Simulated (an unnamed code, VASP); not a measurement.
# Cross-check of AgBr between VASP and the unnamed code, part 2 of 3

Wanted: the spread between two codes on one cell, functional and k mesh. The cell is taken from a series of runs on this material, whose earlier steps may have relaxed, scaled, displaced or heated it; both programs get it as it stands.

VASP 6.6.1 and the unnamed code.

So far: Starting point; the unnamed code: dielectric response, PBEsol.

### 3. VASP: dielectric response, PBEsol

Level of this step: PBEsol; plane waves and PAW (Ag, Br) (VASP).

The same cell, functional and mesh now go to VASP, with its own data sets and cutoff.

Lines of VASP's logs that name or quote its potential files are left out.

Contents of INCAR:

```
SYSTEM = AgBr
PREC = Accurate
ENCUT = 400
EDIFF = 1E-08
NELM = 100
ISMEAR = 0
SIGMA = 0.01
LREAL = .FALSE.
ALGO = Normal
GGA = PS
NBANDS = 15
LORBIT = 11
LWAVE = .FALSE.
LCHARG = .FALSE.
KPAR = 2
ISIF = 2
LEPSILON = .TRUE.
```

Contents of POSCAR:

```
AgBr
1.0
    0.0000000000      2.8701500000      2.8701500000
    2.8701500000      0.0000000000      2.8701500000
    2.8701500000      2.8701500000      0.0000000000
Ag Br
1 1
Direct
    0.0000000000      0.0000000000      0.0000000000
    0.5000000000      0.5000000000      0.5000000000
```

Contents of KPOINTS:

```
Automatic mesh
0
Gamma
8 8 8
0 0 0
```

The projector-augmented-wave data sets are Ag and Br (PBE family, release 64).

Command:

```bash
> mpirun -np 2 vasp_std
```

Numbers of over 12 decimals in the logs are rounded to 6 here.

Log:

```text
[banner, memory and clock lines left out]
running    2 mpi-ranks, on    1 nodes
 distrk:  each k-point on    1 cores,    2 groups
 distr:  one band on    1 cores,    1 groups

 POSCAR found type information on POSCAR AgBr
 POSCAR found :  2 types and       2 ions
|                                                                             |
|               ----> ADVICE to this user running VASP <----                  |
|                                                                             |
|     You enforced a specific xc type in the INCAR file but a different       |
|     [... a line on the potential file left out ...]
|     I HOPE YOU KNOW WHAT YOU ARE DOING!                                     |
|                                                                             |

 LDA part: xc-table for (Slater+PW92), standard interpolation
 POSCAR, INCAR and KPOINTS ok, starting setup
 FFT: planning ... GRIDC
 FFT: planning ... GRID_SOFT
 FFT: planning ... GRID
 WAVECAR not read
 entering main loop
       N       E                     dE             d eps       ncg     rms          rms(c)
DAV:   1     0.742392431978E+02    0.74239E+02   -0.73775E+03   966   0.854E+02
DAV:   2    -0.341017753458E+01   -0.77649E+02   -0.73281E+02  1059   0.192E+02
DAV:   3    -0.580713706000E+01   -0.23970E+01   -0.23927E+01  1045   0.352E+01
DAV:   4    -0.581833741083E+01   -0.11200E-01   -0.11200E-01  1129   0.267E+00
DAV:   5    -0.581844660126E+01   -0.10919E-03   -0.10919E-03  1038   0.254E-01    0.633E+00
DAV:   6    -0.569265840888E+01    0.12579E+00   -0.28217E-01   982   0.748E+00    0.411E+00
DAV:   7    -0.568975041707E+01    0.29080E-02   -0.50441E-02   940   0.154E+00    0.175E+00
DAV:   8    -0.568901007263E+01    0.74034E-03   -0.32744E-03  1066   0.605E-01    0.274E-01
DAV:   9    -0.568896325549E+01    0.46817E-04   -0.38480E-04  1066   0.250E-01    0.410E-02
DAV:  10    -0.568896976012E+01   -0.65046E-05   -0.22690E-05  1073   0.667E-02    0.190E-02
DAV:  11    -0.568897299993E+01   -0.32398E-05   -0.65770E-06  1031   0.209E-02    0.584E-03
DAV:  12    -0.568897267089E+01    0.32904E-06   -0.67810E-07  1080   0.784E-03    0.208E-03
DAV:  13    -0.568897266876E+01    0.21244E-08   -0.16793E-07  1031   0.276E-03    0.633E-04
DAV:  14    -0.568897266472E+01    0.40473E-08   -0.55784E-09   694   0.484E-04
   1 F= -.56889727E+01 E0= -.56889727E+01  d E =-.835417E-60
 Linear response reoptimize wavefunctions to high precision
DAV:   1    -0.568897265896E+01    0.57537E-08   -0.20535E-09   932   0.537E-04
DAV:   2    -0.568897265907E+01   -0.11050E-09   -0.46031E-10   575   0.132E-04
DAV:   3    -0.568897265900E+01    0.72077E-10   -0.23057E-11   519   0.341E-05
 Linear response G [H, r] |phi>, progress :
  Direction:   1
       N       E                     dE             d eps       ncg     rms
RMM:   1    -0.828923735296E+02   -0.82892E+02   -0.20993E+01  1949   0.685E+01
RMM:   2    -0.751782428863E+02    0.77141E+01   -0.40866E+00  1407   0.133E+01
RMM:   3    -0.751910390118E+02   -0.12796E-01   -0.29253E-02  1448   0.108E+00
RMM:   4    -0.751914011787E+02   -0.36217E-03   -0.29974E-04  1514   0.127E-01
RMM:   5    -0.751914191398E+02   -0.17961E-04    0.16559E-05  1540   0.189E-02
RMM:   6    -0.751914217031E+02   -0.25633E-05    0.20838E-06  1558   0.308E-03
RMM:   7    -0.751914218756E+02   -0.17252E-06   -0.29997E-06  1452   0.640E-04
RMM:   8    -0.751914219272E+02   -0.51577E-07   -0.92504E-06  1177   0.243E-04
RMM:   9    -0.751914214449E+02    0.48229E-06   -0.29099E-06   896   0.192E-04
RMM:  10    -0.751914214192E+02    0.25665E-07    0.13521E-05   860   0.191E-04
RMM:  11    -0.751914213442E+02    0.75047E-07    0.70427E-06   795   0.191E-04
RMM:  12    -0.751914213356E+02    0.86203E-08   -0.30950E-06   730   0.191E-04
 Linear response G [H, r] |phi>, progress :
  Direction:   2
       N       E                     dE             d eps       ncg     rms
RMM:   1    -0.828799861382E+02   -0.82880E+02   -0.38837E+01  1885   0.668E+01
RMM:   2    -0.790330457285E+02    0.38469E+01   -0.29735E+00  1392   0.115E+01
RMM:   3    -0.790433320452E+02   -0.10286E-01   -0.21855E-02  1445   0.954E-01
RMM:   4    -0.790435579198E+02   -0.22587E-03   -0.31944E-04  1508   0.110E-01
RMM:   5    -0.790435636957E+02   -0.57759E-05   -0.41497E-06  1542   0.161E-02
RMM:   6    -0.790435639250E+02   -0.22931E-06    0.11717E-06  1552   0.263E-03
RMM:   7    -0.790435639497E+02   -0.24623E-07   -0.14262E-05  1413   0.565E-04
RMM:   8    -0.790435639477E+02    0.19213E-08   -0.17316E-05  1125   0.236E-04
RMM:   9    -0.790435641808E+02   -0.23302E-06   -0.95597E-06   879   0.196E-04
RMM:  10    -0.790435641658E+02    0.14986E-07   -0.40775E-05   837   0.195E-04
RMM:  11    -0.790435641129E+02    0.52898E-07   -0.48524E-05   781   0.196E-04
RMM:  12    -0.790435641216E+02   -0.87432E-08   -0.50704E-05   715   0.196E-04
 Linear response G [H, r] |phi>, progress :
  Direction:   3
       N       E                     dE             d eps       ncg     rms
RMM:   1    -0.774895706724E+02   -0.77490E+02    0.33350E+01  1802   0.671E+01
RMM:   2    -0.715097190156E+02    0.59799E+01   -0.32806E+00  1398   0.117E+01
RMM:   3    -0.715215744120E+02   -0.11855E-01   -0.29673E-02  1431   0.975E-01
RMM:   4    -0.715217978215E+02   -0.22341E-03   -0.47033E-04  1475   0.111E-01
[...]
RMM:  12    -0.715217993523E+02    0.10888E-08   -0.73417E-06   619   0.154E-04
 Linear response to external field (no local field effect), progress :
  Direction:   1
       N       E                     dE             d eps       ncg     rms          rms(c)
RMM:   1    -0.737919752130E+00   -0.73792E+00   -0.33486E+00  1802   0.343E+00
RMM:   2    -0.782650145420E+00   -0.44730E-01   -0.11840E-02  1418   0.564E-01
RMM:   3    -0.782832390004E+00   -0.18224E-03   -0.19089E-04  1413   0.662E-02
RMM:   4    -0.782835236201E+00   -0.28462E-05   -0.40731E-06  1434   0.923E-03
RMM:   5    -0.782835264167E+00   -0.27966E-07   -0.11424E-07  1366   0.155E-03
RMM:   6    -0.782835265832E+00   -0.16650E-08   -0.87727E-09  1120   0.262E-04
 change of polarisation eV/A/(eV/A) component  1 :     1.566     0.548     0.080
 dielectric tensor                  component  1 :     6.991     2.097     0.305
 Linear response to external field (no local field effect), progress :
  Direction:   2
       N       E                     dE             d eps       ncg     rms          rms(c)
RMM:   1    -0.828563453111E+00   -0.82856E+00   -0.37580E+00  1808   0.358E+00
RMM:   2    -0.877620178395E+00   -0.49057E-01   -0.12889E-02  1411   0.576E-01
RMM:   3    -0.877794780159E+00   -0.17460E-03   -0.21064E-04  1432   0.657E-02
RMM:   4    -0.877797887561E+00   -0.31074E-05   -0.44142E-06  1448   0.869E-03
RMM:   5    -0.877797909419E+00   -0.21858E-07   -0.11962E-07  1373   0.144E-03
RMM:   6    -0.877797911145E+00   -0.17261E-08   -0.11227E-08  1131   0.239E-04
 change of polarisation eV/A/(eV/A) component  2 :     0.548     1.756    -0.026
 dielectric tensor                  component  2 :     2.097     7.718    -0.099
 Linear response to external field (no local field effect), progress :
  Direction:   3
       N       E                     dE             d eps       ncg     rms          rms(c)
RMM:   1    -0.543393638029E+00   -0.54339E+00   -0.21707E+00  1742   0.302E+00
RMM:   2    -0.566718561239E+00   -0.23325E-01   -0.88886E-03  1407   0.485E-01
RMM:   3    -0.566860111338E+00   -0.14155E-03   -0.14966E-04  1413   0.556E-02
RMM:   4    -0.566861918654E+00   -0.18073E-05   -0.36394E-06  1429   0.780E-03
RMM:   5    -0.566861943120E+00   -0.24465E-07   -0.11799E-07  1302   0.137E-03
RMM:   6    -0.566861943988E+00   -0.86787E-09    0.71886E-10  1002   0.245E-04
 change of polarisation eV/A/(eV/A) component  3 :     0.080    -0.026     1.134
 dielectric tensor                  component  3 :     0.305    -0.099     5.338
 Linear response to external field, progress :
  Direction:   1
       N       E                     dE             d eps       ncg     rms          rms(c)
RMM:   1    -0.703974853181E+00   -0.70397E+00   -0.30993E+00  3557   0.333E+00
RMM:   2    -0.742330417869E+00   -0.38356E-01   -0.11168E-02  2866   0.536E-01    0.131E+00
RMM:   3    -0.716833950117E+00    0.25496E-01   -0.24305E-02  2754   0.763E-01    0.687E-01
RMM:   4    -0.728701923001E+00   -0.11868E-01   -0.19537E-02  2796   0.713E-01    0.144E-01
RMM:   5    -0.737639792516E+00   -0.89379E-02   -0.50251E-04  2868   0.151E-01    0.188E-02
RMM:   6    -0.737868105713E+00   -0.22831E-03   -0.15173E-05  2864   0.235E-02    0.774E-03
RMM:   7    -0.738271802865E+00   -0.40370E-03   -0.24361E-06  2891   0.111E-02    0.260E-03
RMM:   8    -0.738323576825E+00   -0.51774E-04   -0.21951E-07  2878   0.312E-03    0.398E-04
RMM:   9    -0.738327167100E+00   -0.35903E-05   -0.34319E-08  3019   0.701E-04    0.131E-04
RMM:  10    -0.738326942980E+00    0.22412E-06   -0.18742E-07  2507   0.206E-04    0.212E-05
RMM:  11    -0.738327021377E+00   -0.78398E-07    0.21785E-08  1403   0.370E-05    0.813E-06
 change of polarisation eV/A/(eV/A) component  1 :     1.406     0.387     0.119
 dielectric tensor                  component  1 :     6.380     1.483     0.455
 Linear response to external field, progress :
  Direction:   2
       N       E                     dE             d eps       ncg     rms          rms(c)
RMM:   1    -0.702961382350E+00   -0.70296E+00   -0.30891E+00  3578   0.335E+00
RMM:   2    -0.742329953151E+00   -0.39369E-01   -0.11221E-02  2866   0.542E-01    0.131E+00
RMM:   3    -0.716831960542E+00    0.25498E-01   -0.24302E-02  2753   0.764E-01    0.687E-01
RMM:   4    -0.728701373081E+00   -0.11869E-01   -0.19540E-02  2800   0.713E-01    0.144E-01
RMM:   5    -0.737642451813E+00   -0.89411E-02   -0.50243E-04  2874   0.151E-01    0.188E-02
RMM:   6    -0.737869524884E+00   -0.22707E-03   -0.15134E-05  2868   0.235E-02    0.772E-03
RMM:   7    -0.738272661036E+00   -0.40314E-03   -0.24316E-06  2894   0.111E-02    0.260E-03
RMM:   8    -0.738324144476E+00   -0.51483E-04   -0.20973E-07  2886   0.311E-03    0.398E-04
RMM:   9    -0.738327927534E+00   -0.37831E-05   -0.25242E-08  3009   0.700E-04    0.131E-04
RMM:  10    -0.738327711176E+00    0.21636E-06   -0.10516E-07  2524   0.206E-04    0.210E-05
RMM:  11    -0.738327796616E+00   -0.85440E-07    0.65292E-09  1423   0.386E-05    0.807E-06
 change of polarisation eV/A/(eV/A) component  2 :     0.382     1.406    -0.030
 dielectric tensor                  component  2 :     1.462     6.380    -0.117
 Linear response to external field, progress :
  Direction:   3
       N       E                     dE             d eps       ncg     rms          rms(c)
RMM:   1    -0.702940556888E+00   -0.70294E+00   -0.30889E+00  3578   0.335E+00
RMM:   2    -0.742328254522E+00   -0.39388E-01   -0.11228E-02  2866   0.542E-01    0.131E+00
RMM:   3    -0.716827322565E+00    0.25501E-01   -0.24346E-02  2752   0.764E-01    0.687E-01
RMM:   4    -0.728697142301E+00   -0.11870E-01   -0.19559E-02  2799   0.713E-01    0.144E-01
RMM:   5    -0.737642054723E+00   -0.89449E-02   -0.50265E-04  2872   0.151E-01    0.188E-02
RMM:   6    -0.737868147669E+00   -0.22609E-03   -0.15094E-05  2862   0.235E-02    0.772E-03
RMM:   7    -0.738272038962E+00   -0.40389E-03   -0.24360E-06  2890   0.111E-02    0.260E-03
RMM:   8    -0.738323711131E+00   -0.51672E-04   -0.20179E-07  2887   0.311E-03    0.398E-04
RMM:   9    -0.738327367692E+00   -0.36566E-05   -0.22965E-09  3029   0.699E-04    0.131E-04
RMM:  10    -0.738327142383E+00    0.22531E-06    0.28817E-08  2517   0.206E-04    0.211E-05
RMM:  11    -0.738327223880E+00   -0.81497E-07    0.26824E-08  1417   0.386E-05    0.806E-06
 change of polarisation eV/A/(eV/A) component  3 :     0.109     0.231     1.406
 dielectric tensor                  component  3 :     0.418     0.883     6.380
 Born effective charges drift removed
```

From OUTCAR (step 3):

```text
ion  position               nearest neighbor table
   1  0.000  0.000  0.000-   2 2.87   2 2.87   2 2.87   2 2.87   2 2.87   2 2.87
   2  0.500  0.500  0.500-   1 2.87   1 2.87   1 2.87   1 2.87   1 2.87   1 2.87

  LATTYP: Found a face centered cubic cell.
 ALAT       =     5.7403000000

 Subroutine GETGRP returns: Found 48 space group operations
 (whereof 48 operations were pure point group operations)

The static configuration has the point symmetry O_h .

 Found     29 irreducible k-points:

   k-points           NKPTS =     29   k-points in BZ     NKDIM =     29   number of bands    NBANDS=     15

   dimension x,y,z NGX =    28 NGY =   28 NGZ =   28
   dimension x,y,z NGXF=    56 NGYF=   56 NGZF=   56

   ENCUT  =  400.0 eV  29.40 Ry    5.42 a.u.   6.62  6.62  6.62*2*pi/ulx,y,z

   NELECT =      18.0000    total number of electrons

 k-points in reciprocal lattice and weights: Automatic mesh
   0.00000000  0.00000000  0.00000000       0.002
   0.12500000  0.00000000  0.00000000       0.016
   0.25000000  0.00000000  0.00000000       0.016
   0.37500000  0.00000000  0.00000000       0.016
   0.50000000  0.00000000  0.00000000       0.008
   0.12500000  0.12500000  0.00000000       0.012
   0.25000000  0.12500000  0.00000000       0.047
   0.37500000  0.12500000  0.00000000       0.047
   0.50000000  0.12500000  0.00000000       0.047
[...]
-0.37500000  0.50000000  0.12500000       0.023
  -0.25000000  0.50000000  0.25000000       0.012

 average (electrostatic) potential at core
       1 -73.6817       2 -62.0499

  Total       -0.5519063     -0.5519063     -0.5519063      0.0000000      0.0000000     -0.0000000
  in kB      -18.6995924    -18.6995924    -18.6995924      0.0000000      0.0000000     -0.0000000
  external PRESSURE =     -18.6995924 kB  Pullay stress =       0.0000000 kB

  energy-cutoff  :      400.00
  volume of cell :       47.29
      direct lattice vectors                 reciprocal lattice vectors
     0.000000000  2.870150000  2.870150000    -0.174206923  0.174206923  0.174206923
     2.870150000  0.000000000  2.870150000     0.174206923 -0.174206923  0.174206923
     2.870150000  2.870150000  0.000000000     0.174206923  0.174206923 -0.174206923

 POSITION                                       TOTAL-FORCE (eV/Angst)
 -----------------------------------------------------------------------------------
      0.00000      0.00000      0.00000        -0.000000      0.000000     -0.000000
      2.87015      2.87015      2.87015         0.000000     -0.000000      0.000000
 -----------------------------------------------------------------------------------
    total drift:                                0.000000      0.000000      0.000000

 MACROSCOPIC STATIC DIELECTRIC TENSOR (including local field effects in DFT)
 ------------------------------------------------------
           6.380267     0.000000     0.000000
          -0.000000     6.380267     0.000000
          -0.000000     0.000000     6.380267
 ------------------------------------------------------

 PIEZOELECTRIC TENSOR (including local field effects)  for field in x, y, z        (C/m^2)
          XX          YY          ZZ          XY          YZ          ZX
  --------------------------------------------------------------------------------
  x     0.00000     0.00000     0.00000     0.00000     0.00000     0.00000
  y     0.00000     0.00000     0.00000     0.00000     0.00000     0.00000
  z     0.00000     0.00000     0.00000     0.00000     0.00000     0.00000

 BORN EFFECTIVE CHARGES (including local field effects) (in |e|, cummulative output)
 ---------------------------------------------------------------------------------
 ion    1
    1     1.52284     0.00000     0.00000
    2     0.00000     1.52284     0.00000
    3     0.00000     0.00000     1.52284
 ion    2
    1    -1.52284     0.00000     0.00000
    2     0.00000    -1.52284     0.00000
    3     0.00000     0.00000    -1.52284
```

Energies printed during the response cycles are not total energies of the cell. The dielectric response converges more slowly with the mesh than energies do, so tensor and charges may still move on a finer one.

### 4. Side by side

Known differences besides the potentials themselves: fixed occupations in the unnamed code, narrow Gaussian smearing in VASP; the data sets hold 26 valence electrons in the unnamed code (NC files) and 18 in VASP; the cutoff is 1115.67 eV in the unnamed code and 400 eV in VASP; VASP leaves aspherical gradient terms in its spheres out (LASPH is not set), the unnamed code keeps them. Total energies have different zeros and are not compared.

The two programs side by side:

```csv
quantity,unnamed code,VASP,difference
ε∞ xx,6.29,6.38,-1.38 %
ε∞ yy,6.29,6.38,-1.38 %
ε∞ zz,6.29,6.38,-1.38 %
```

(Part 2 of 3 ends here.)

[Lines on the potential files, build, host, timing and source positions are cut from VASP's logs without a mark.]

[Logs are printed without paths, hosts, clocks, repeated set-up lines and the standing remarks that a program may print on its own settings, such as how far it seeks lower states.]

[Hosts, paths, dates, database ids (printed as entryN), source tags and the programs' standing remarks are cut or masked in the printed files.]
